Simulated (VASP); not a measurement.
# Sn2Ir (Fm-3m) in VASP: a series of runs

The runs below take Sn2Ir through single point, with PBEsol.

All numbers are computed with VASP 6.6.1; they aren't measurements. Logs are shortened: lines on timing, memory, paths and dates and some standing lists are left out, and cuts for length are marked.

### Step 1. The cell of the first run

It takes space group Fm-3m (No. 225, cubic). Conventional cell: a = 6.105 Å, b = 6.105 Å, c = 6.105 Å, α = 90.00°, β = 90.00°, γ = 90.00°. Within 3.5 Å of Sn (site symmetry -43m) lie 4 Ir at 2.64 Å and 6 Sn at 3.05 Å. Within 3.5 Å of Ir (site symmetry m-3m) lie 8 Sn at 2.64 Å.

### Step 2. Single point, PBEsol

INCAR reads:

```
PREC = Accurate ; ENCUT = 520
EDIFF = 1E-6 ; ISMEAR = 1
SIGMA = 0.15 ; LREAL = False
LASPH = True ; NELM = 100
ALGO = Normal ; ISIF = 2
LWAVE = False ; LCHARG = True
GGA = PS ; LELF = True
LVHAR = True ; NBANDS = 26
```

KPOINTS reads:

```
Automatic mesh
0
Gamma
  8 8 8
```

POSCAR reads:

```
Sn2Ir
1.0
    0.0000000000      3.0527057888      3.0527057888
    3.0527057888      0.0000000000      3.0527057888
    3.0527057888      3.0527057888      0.0000000000
Sn Ir
2 1
Direct
    0.2500000000      0.2500000000      0.2500000000
    0.7500000000      0.7500000000      0.7500000000
    0.0000000000      0.0000000000      0.0000000000
```

Potentials or basis: VASP PAW PBE potentials, release 64 (Sn_d, Ir).

On the command line:

```sh
cat potpaw_PBE.64/Sn_d/POTCAR potpaw_PBE.64/Ir/POTCAR > POTCAR
mpirun -np 1 vasp_std > vasp.out
```

OUTCAR:

```text
PREC = Accurate
   ENCUT = 520
   EDIFF = 1E-6
   ISMEAR = 1
   LREAL = False
   LASPH = True
   NELM = 100
   ISIF = 2
   GGA = PS

 ion  position               nearest neighbor table
   1  0.250  0.250  0.250-   3 2.64   3 2.64   3 2.64   3 2.64   2 3.05   2 3.05   2 3.05   2 3.05
                             2 3.05   2 3.05
   2  0.750  0.750  0.750-   3 2.64   3 2.64   3 2.64   3 2.64   1 3.05   1 3.05   1 3.05   1 3.05
                             1 3.05   1 3.05
   3  0.000  0.000  0.000-   2 2.64   2 2.64   2 2.64   1 2.64   1 2.64   1 2.64   2 2.64   1 2.64

  LATTYP: Found a face centered cubic cell.
 ALAT       =     6.1054115776

  Lattice vectors:

 A1 = (   0.0000000000,   3.0527057888,   3.0527057888)
 A2 = (   3.0527057888,   0.0000000000,   3.0527057888)
 A3 = (   3.0527057888,   3.0527057888,   0.0000000000)

Analysis of symmetry for initial positions (statically):
=====================================================================
 Subroutine PRICEL returns:
 Original cell was already a primitive cell.

 Routine SETGRP: Setting up the symmetry group for a
 face centered cubic supercell.

 Subroutine GETGRP returns: Found 48 space group operations
 (whereof 48 operations were pure point group operations)
 out of a pool of 48 trial point group operations.

The static configuration has the point symmetry O_h .

Analysis of symmetry for dynamics (positions and initial velocities):
=====================================================================
 Subroutine PRICEL returns:
 Original cell was already a primitive cell.

 Routine SETGRP: Setting up the symmetry group for a
 face centered cubic supercell.

 Subroutine GETGRP returns: Found 48 space group operations
 (whereof 48 operations were pure point group operations)
 out of a pool of 48 trial point group operations.

The dynamic configuration has the point symmetry O_h .

 Subroutine INISYM returns: Found 48 space group operations
 (whereof 48 operations are pure point group operations),
 and found     1 'primitive' translations

----------------------------------------------------------------------------------------

                                     Primitive cell

  volume of cell :      56.8964

  direct lattice vectors                    reciprocal lattice vectors
     0.000000000  3.052705789  3.052705789    -0.163789122  0.163789122  0.163789122
     3.052705789  0.000000000  3.052705789     0.163789122 -0.163789122  0.163789122
     3.052705789  3.052705789  0.000000000     0.163789122  0.163789122 -0.163789122

  length of vectors
     4.317177928  4.317177928  4.317177928     0.283691081  0.283691081  0.283691081

  position of ions in fractional coordinates (direct lattice)
     0.250000000  0.250000000  0.250000000
     0.750000000  0.750000000  0.750000000
     0.000000000  0.000000000  0.000000000

  ion indices of the primitive-cell ions
   primitive index   ion index
                 1           1
                 2           2
                 3           3

----------------------------------------------------------------------------------------

 KPOINTS: Automatic mesh

Automatic generation of k-mesh.
 Grid dimensions read from file:
 generate k-points for:    8    8    8

 Generating k-lattice:

  Cartesian coordinates                     Fractional coordinates (reciprocal lattice)
    -0.020473640  0.020473640  0.020473640     0.125000000  0.000000000  0.000000000
     0.020473640 -0.020473640  0.020473640     0.000000000  0.125000000  0.000000000
     0.020473640  0.020473640 -0.020473640     0.000000000  0.000000000  0.125000000

  Length of vectors
     0.035461385  0.035461385  0.035461385

  Shift w.r.t. Gamma in fractional coordinates (k-lattice)
     0.000000000  0.000000000  0.000000000

 Subroutine IBZKPT returns following result:
 ===========================================

 Found     29 irreducible k-points:

 Following reciprocal coordinates:
            Coordinates               Weight
  0.000000  0.000000  0.000000      1.000000
  0.125000  0.000000  0.000000      8.000000
  0.250000  0.000000  0.000000      8.000000
  0.375000  0.000000  0.000000      8.000000
  0.500000  0.000000  0.000000      4.000000
  0.125000  0.125000  0.000000      6.000000
[... 16 lines left out ...]
  0.500000  0.250000  0.125000     48.000000
 -0.375000  0.250000  0.125000     24.000000
 [... further k-points ...]
   k-points           NKPTS =     29   k-points in BZ     NKDIM =     29   number of bands    NBANDS=     26
   number of dos      NEDOS =    301   number of ions     NIONS =      3
   total plane-waves  NPLWV =  32768
   dimension x,y,z NGX =    32 NGY =   32 NGZ =   32
   dimension x,y,z NGXF=    64 NGYF=   64 NGZF=   64
   ions per type =               2   1
   NGX,Y,Z   is equivalent  to a cutoff of  12.32, 12.32, 12.32 a.u.
   NGXF,Y,Z  is equivalent  to a cutoff of  24.65, 24.65, 24.65 a.u.
 SYSTEM =  unknown system
   PREC   = accura    normal or accurate (medium, high low for compatibility)
   ISTART =      0    job   : 0-new  1-cont  2-samecut
   ICHARG =      2    charge: 1-file 2-atom 10-const
   ISPIN  =      1    spin polarized calculation?
   LNONCOLLINEAR =      F non collinear calculations
   LSORBIT =      F    spin-orbit coupling
   LASPH  =      T    aspherical Exc in radial PAW
   ENCUT  =  520.0 eV  38.22 Ry    6.18 a.u.   8.03  8.03  8.03*2*pi/ulx,y,z
   NELM   =    100;   NELMIN=  2; NELMDL= -5     # of ELM steps
   EDIFF  = 0.1E-05   stopping-criterion for ELM
   LREAL  =      F    real-space projection
   EDIFFG = 0.1E-04   stopping-criterion for IOM
   NSW    =      0    number of steps for IOM
   IBRION =     -1    ionic relax: 0-MD 1-quasi-New 2-CG
   NFREE  =      0    steps in history (QN), initial steepest desc. (CG)
   ISIF   =      2    stress and relaxation
   ISYM   =      2    0-nonsym 1-usesym 2-fastsym
   POTIM  = 0.5000    time-step for ionic-motion
   TEBEG  =    0.0;   TEEND  =   0.0 temperature during run
   PSTRESS=    0.0 pullay stress
   NELECT =      37.0000    total number of electrons
   NUPDOWN=      -1.0000    fix difference up-down
   EMIN   =  10.00;   EMAX   =-10.00  energy-range for DOS
   EFERMI =   0.00;   METHOD = LEGACY
   ISMEAR =     1;   SIGMA  =   0.15  broadening in eV -4-tet -1-fermi 0-gaus
   EFERMI_NEDOS =   21; number of points for ismear=-14 and -15
   IALGO  =     38    algorithm
   IMIX   =      4    mixing-type and parameters
     AMIX     =   0.40;   BMIX     =  1.00
     AMIX_MAG =   1.60;   BMIX_MAG =  1.00
  volume/ion in A,a.u.               =      18.97       127.99
  Fermi-wavevector in a.u.,A,eV,Ry     =   1.418340  2.680275 27.370695  2.011689
  Thomas-Fermi vector in A             =   2.539476
   LORBIT       =      0    0 simple, 1 ext, 2 COOP (PROOUT), +10 PAW based schemes
   GGA     = PS    functional components
   LHFCALC =     F    Hartree Fock is set to
   AEXX    =    0.0000 exact exchange contribution
   IVDW    =     0    specifies the selected vdW correction
   LEPSILON=     F    determine dielectric tensor
   LRPA    =     F    only Hartree local field effects (RPA)
 non-spin polarized calculation
 Methfessel and Paxton  Order N= 1 SIGMA  =   0.15
  energy-cutoff  :      520.00
  volume of cell :       56.90
 maximum number of plane-waves:      1543
   NGX = 17   NGY = 17   NGZ = 17

 number of electron      36.9999981 magnetization

 Free energy of the ion-electron system (eV)
  ---------------------------------------------------
  ext. energy  EPLUGINS =         0.00000000
  ---------------------------------------------------
  free energy    TOTEN  =       -18.84875703 eV

  energy without entropy =      -18.84700985  energy(sigma->0) =      -18.84817463

 E-fermi :  10.5109     XC(G=0): -12.0932

 val. band max:       10.4610432076   @ k =   0.3750   0.1250   0.0000
 cond. band min:      10.6133068340   @ k =  -0.1250   0.1250   0.0000
 fundamental gap:      0.1522636264
 Fermi energy:        10.5108811117

 k-point     1 :       0.0000    0.0000    0.0000
  band No.  band energies     occupation
      1     -11.1516      2.00000
      2     -11.1516      2.00000
      3     -10.9838      2.00000
      4     -10.9838      2.00000
      5     -10.9838      2.00000
      6     -10.7527      2.00000
[... 18 lines left out ...]
     25      15.1007      0.00000
     26      15.1007      0.00000

 k-point     2 :       0.1250    0.0000    0.0000
  band No.  band energies     occupation
      1     -11.1296      2.00000
      2     -11.1296      2.00000
      3     -10.9831      2.00000
      4     -10.9750      2.00000
      5     -10.9750      2.00000
      6     -10.7609      2.00000
[... 18 lines left out ...]
     25      16.1388      0.00000
     26      16.1388      0.00000

 k-point     3 :       0.2500    0.0000    0.0000
  band No.  band energies     occupation
      1     -11.0671      2.00000
      2     -11.0671      2.00000
      3     -10.9721      2.00000
      4     -10.9497      2.00000
      5     -10.9497      2.00000
      6     -10.7847      2.00000
[... 18 lines left out ...]
     25      17.4976      0.00000
     26      17.4976      0.00000

 k-point     4 :       0.3750    0.0000    0.0000
  band No.  band energies     occupation
      1     -10.9735      2.00000
      2     -10.9735      2.00000
      3     -10.9400      2.00000
      4     -10.9123      2.00000
      5     -10.9123      2.00000
      6     -10.8207      2.00000
[... 18 lines left out ...]
     25      18.9438      0.00000
     26      18.9438      0.00000
[... 496 lines left out ...]
      1     -11.0991      2.00000
      2     -10.9972      2.00000
      3     -10.9546      2.00000
      4     -10.9284      2.00000
      5     -10.9099      2.00000
      6     -10.8237      2.00000
[... 18 lines left out ...]
     25      18.4425      0.00000
     26      20.7686      0.00000

 k-point    23 :       0.5000    0.2500    0.1250
  band No.  band energies     occupation
      1     -11.0478      2.00000
      2     -10.9753      2.00000
      3     -10.9004      2.00000
      4     -10.8803      2.00000
      5     -10.8749      2.00000
      6     -10.8640      2.00000
[... 18 lines left out ...]
     25      19.5168      0.00000
     26      20.3942      0.00000

 k-point    24 :      -0.3750    0.2500    0.1250
  band No.  band energies     occupation
      1     -10.9723      2.00000
      2     -10.9718      2.00000
      3     -10.9395      2.00000
      4     -10.9184      2.00000
      5     -10.8710      2.00000
      6     -10.8566      2.00000
[... 18 lines left out ...]
     25      18.2172      0.00000
     26      20.9413      0.00000

 [... further k-points ...]

------------------------ aborting loop because EDIFF is reached ----------------------------------------

  FORCE on cell =-STRESS in cart. coord.  units (eV):
  Direction    XX          YY          ZZ          XY          YZ          ZX
  --------------------------------------------------------------------------------------
  -------------------------------------------------------------------------------------
  Total        7.1307556      7.1307556      7.1307556     -0.0000000     -0.0000000      0.0000000
  in kB      200.7988818    200.7988818    200.7988818     -0.0000000     -0.0000000      0.0000000
  external PRESSURE =     200.7988818 kB  Pullay stress =       0.0000000 kB

 VOLUME and BASIS-vectors are now :
 -----------------------------------------------------------------------------
  energy-cutoff  :      520.00
  volume of cell :       56.90
      direct lattice vectors                 reciprocal lattice vectors
     0.000000000  3.052705789  3.052705789    -0.163789122  0.163789122  0.163789122
     3.052705789  0.000000000  3.052705789     0.163789122 -0.163789122  0.163789122
     3.052705789  3.052705789  0.000000000     0.163789122  0.163789122 -0.163789122

 POSITION                                       TOTAL-FORCE (eV/Angst)
 -----------------------------------------------------------------------------------
      1.52635      1.52635      1.52635         0.000000      0.000000      0.000000
      4.57906      4.57906      4.57906        -0.000000     -0.000000     -0.000000
      0.00000      0.00000      0.00000         0.000000      0.000000     -0.000000
 -----------------------------------------------------------------------------------
    total drift:                               -0.000000     -0.000000      0.000000

  FREE ENERGIE OF THE ION-ELECTRON SYSTEM (eV)
  ---------------------------------------------------
  free  energy   TOTEN  =       -18.8487570263 eV

  energy  without entropy=      -18.8470098464  energy(sigma->0) =      -18.84817463
```

It took 14 s on 1 thread of Intel Xeon 6975P-C (Granite Rapids), shared host; peak memory 0.19 GiB.

Results:

| Property | Result |
| --- | --- |
| Free energy | -18.8488 eV |
| Pressure | 20.1 GPa |

Levels at points of the mesh, in eV from the Fermi level:
| k point | band 16 | band 17 | band 18 | band 19 | band 20 | band 21 | band 22 | band 23 |
| --- | --- | --- | --- | --- | --- | --- | --- | --- |
| (0.00, 0.00, 0.00) | -2.52 | -1.61 | 3.97 | 3.97 | 3.97 | 4.43 | 4.43 | 4.43 |
| (0.50, 0.00, 0.00) | -2.44 | -2.44 | -0.12 | -0.12 | 1.39 | 3.42 | 4.63 | 4.63 |
| (0.50, 0.50, 0.00) | -2.88 | -2.88 | -2.49 | -2.39 | 1.84 | 3.49 | 9.10 | 9.10 |

Caveat: the PAW data sets were made with another functional, which shifts forces and pressure a little; spin-orbit coupling is left out, which moves the levels of the heavy elements.

### Step 3. Single point, PBEsol

This run uses another cell than the first one, of 19.92 Å³/atom, 1.050 times its volume.

INCAR reads:

```
PREC = Accurate ; ENCUT = 520
EDIFF = 1E-6 ; ISMEAR = 1
SIGMA = 0.15 ; LREAL = False
LASPH = True ; NELM = 80
ALGO = Normal ; ISIF = 2
LWAVE = False ; LCHARG = False
GGA = PS ; NBANDS = 26
```

KPOINTS reads:

```
regular mesh
0
Gamma
  8 8 8
```

POSCAR reads:

```
Sn2Ir
1.0
    0.0000000000      3.1029491365      3.1029491365
    3.1029491365      0.0000000000      3.1029491365
    3.1029491365      3.1029491365      0.0000000000
Sn Ir
2 1
Direct
    0.2500000000      0.2500000000      0.2500000000
    0.7500000000      0.7500000000      0.7500000000
    0.0000000000      0.0000000000      0.0000000000
```

Potentials or basis: VASP PAW PBE potentials, release 64 (Sn_d, Ir).

On the command line:

```sh
cat potpaw_PBE.64/Sn_d/POTCAR potpaw_PBE.64/Ir/POTCAR > POTCAR
mpirun -np 1 vasp_std > vasp.out
```

It took 19 s on 1 thread of Intel Xeon 6975P-C (Granite Rapids), shared host; peak memory 0.22 GiB.

Results (log left out):

- Free energy: -19.1147 eV
- Pressure: 10.0 GPa

Levels at points of the mesh, in eV from the Fermi level:
```
           k point  band 15  band 16  band 17  band 18  band 19  band 20  band 21  band 22  band 23  band 24
(0.00, 0.00, 0.00)    -2.36    -2.36    -1.90     3.79     3.79     3.79     4.19     4.19     4.19     4.57
(0.50, 0.00, 0.00)    -3.09    -2.28    -2.28    -0.11    -0.11     1.34     3.04     4.42     4.42     9.10
(0.50, 0.50, 0.00)    -3.20    -2.72    -2.72    -2.37    -2.21     1.58     3.41     8.68     8.68     8.95
```

Caveat: the PAW data sets were made with another functional, which shifts forces and pressure a little; spin-orbit coupling is left out, which moves the levels of the heavy elements.

(Part 1 of 2 ends here.)
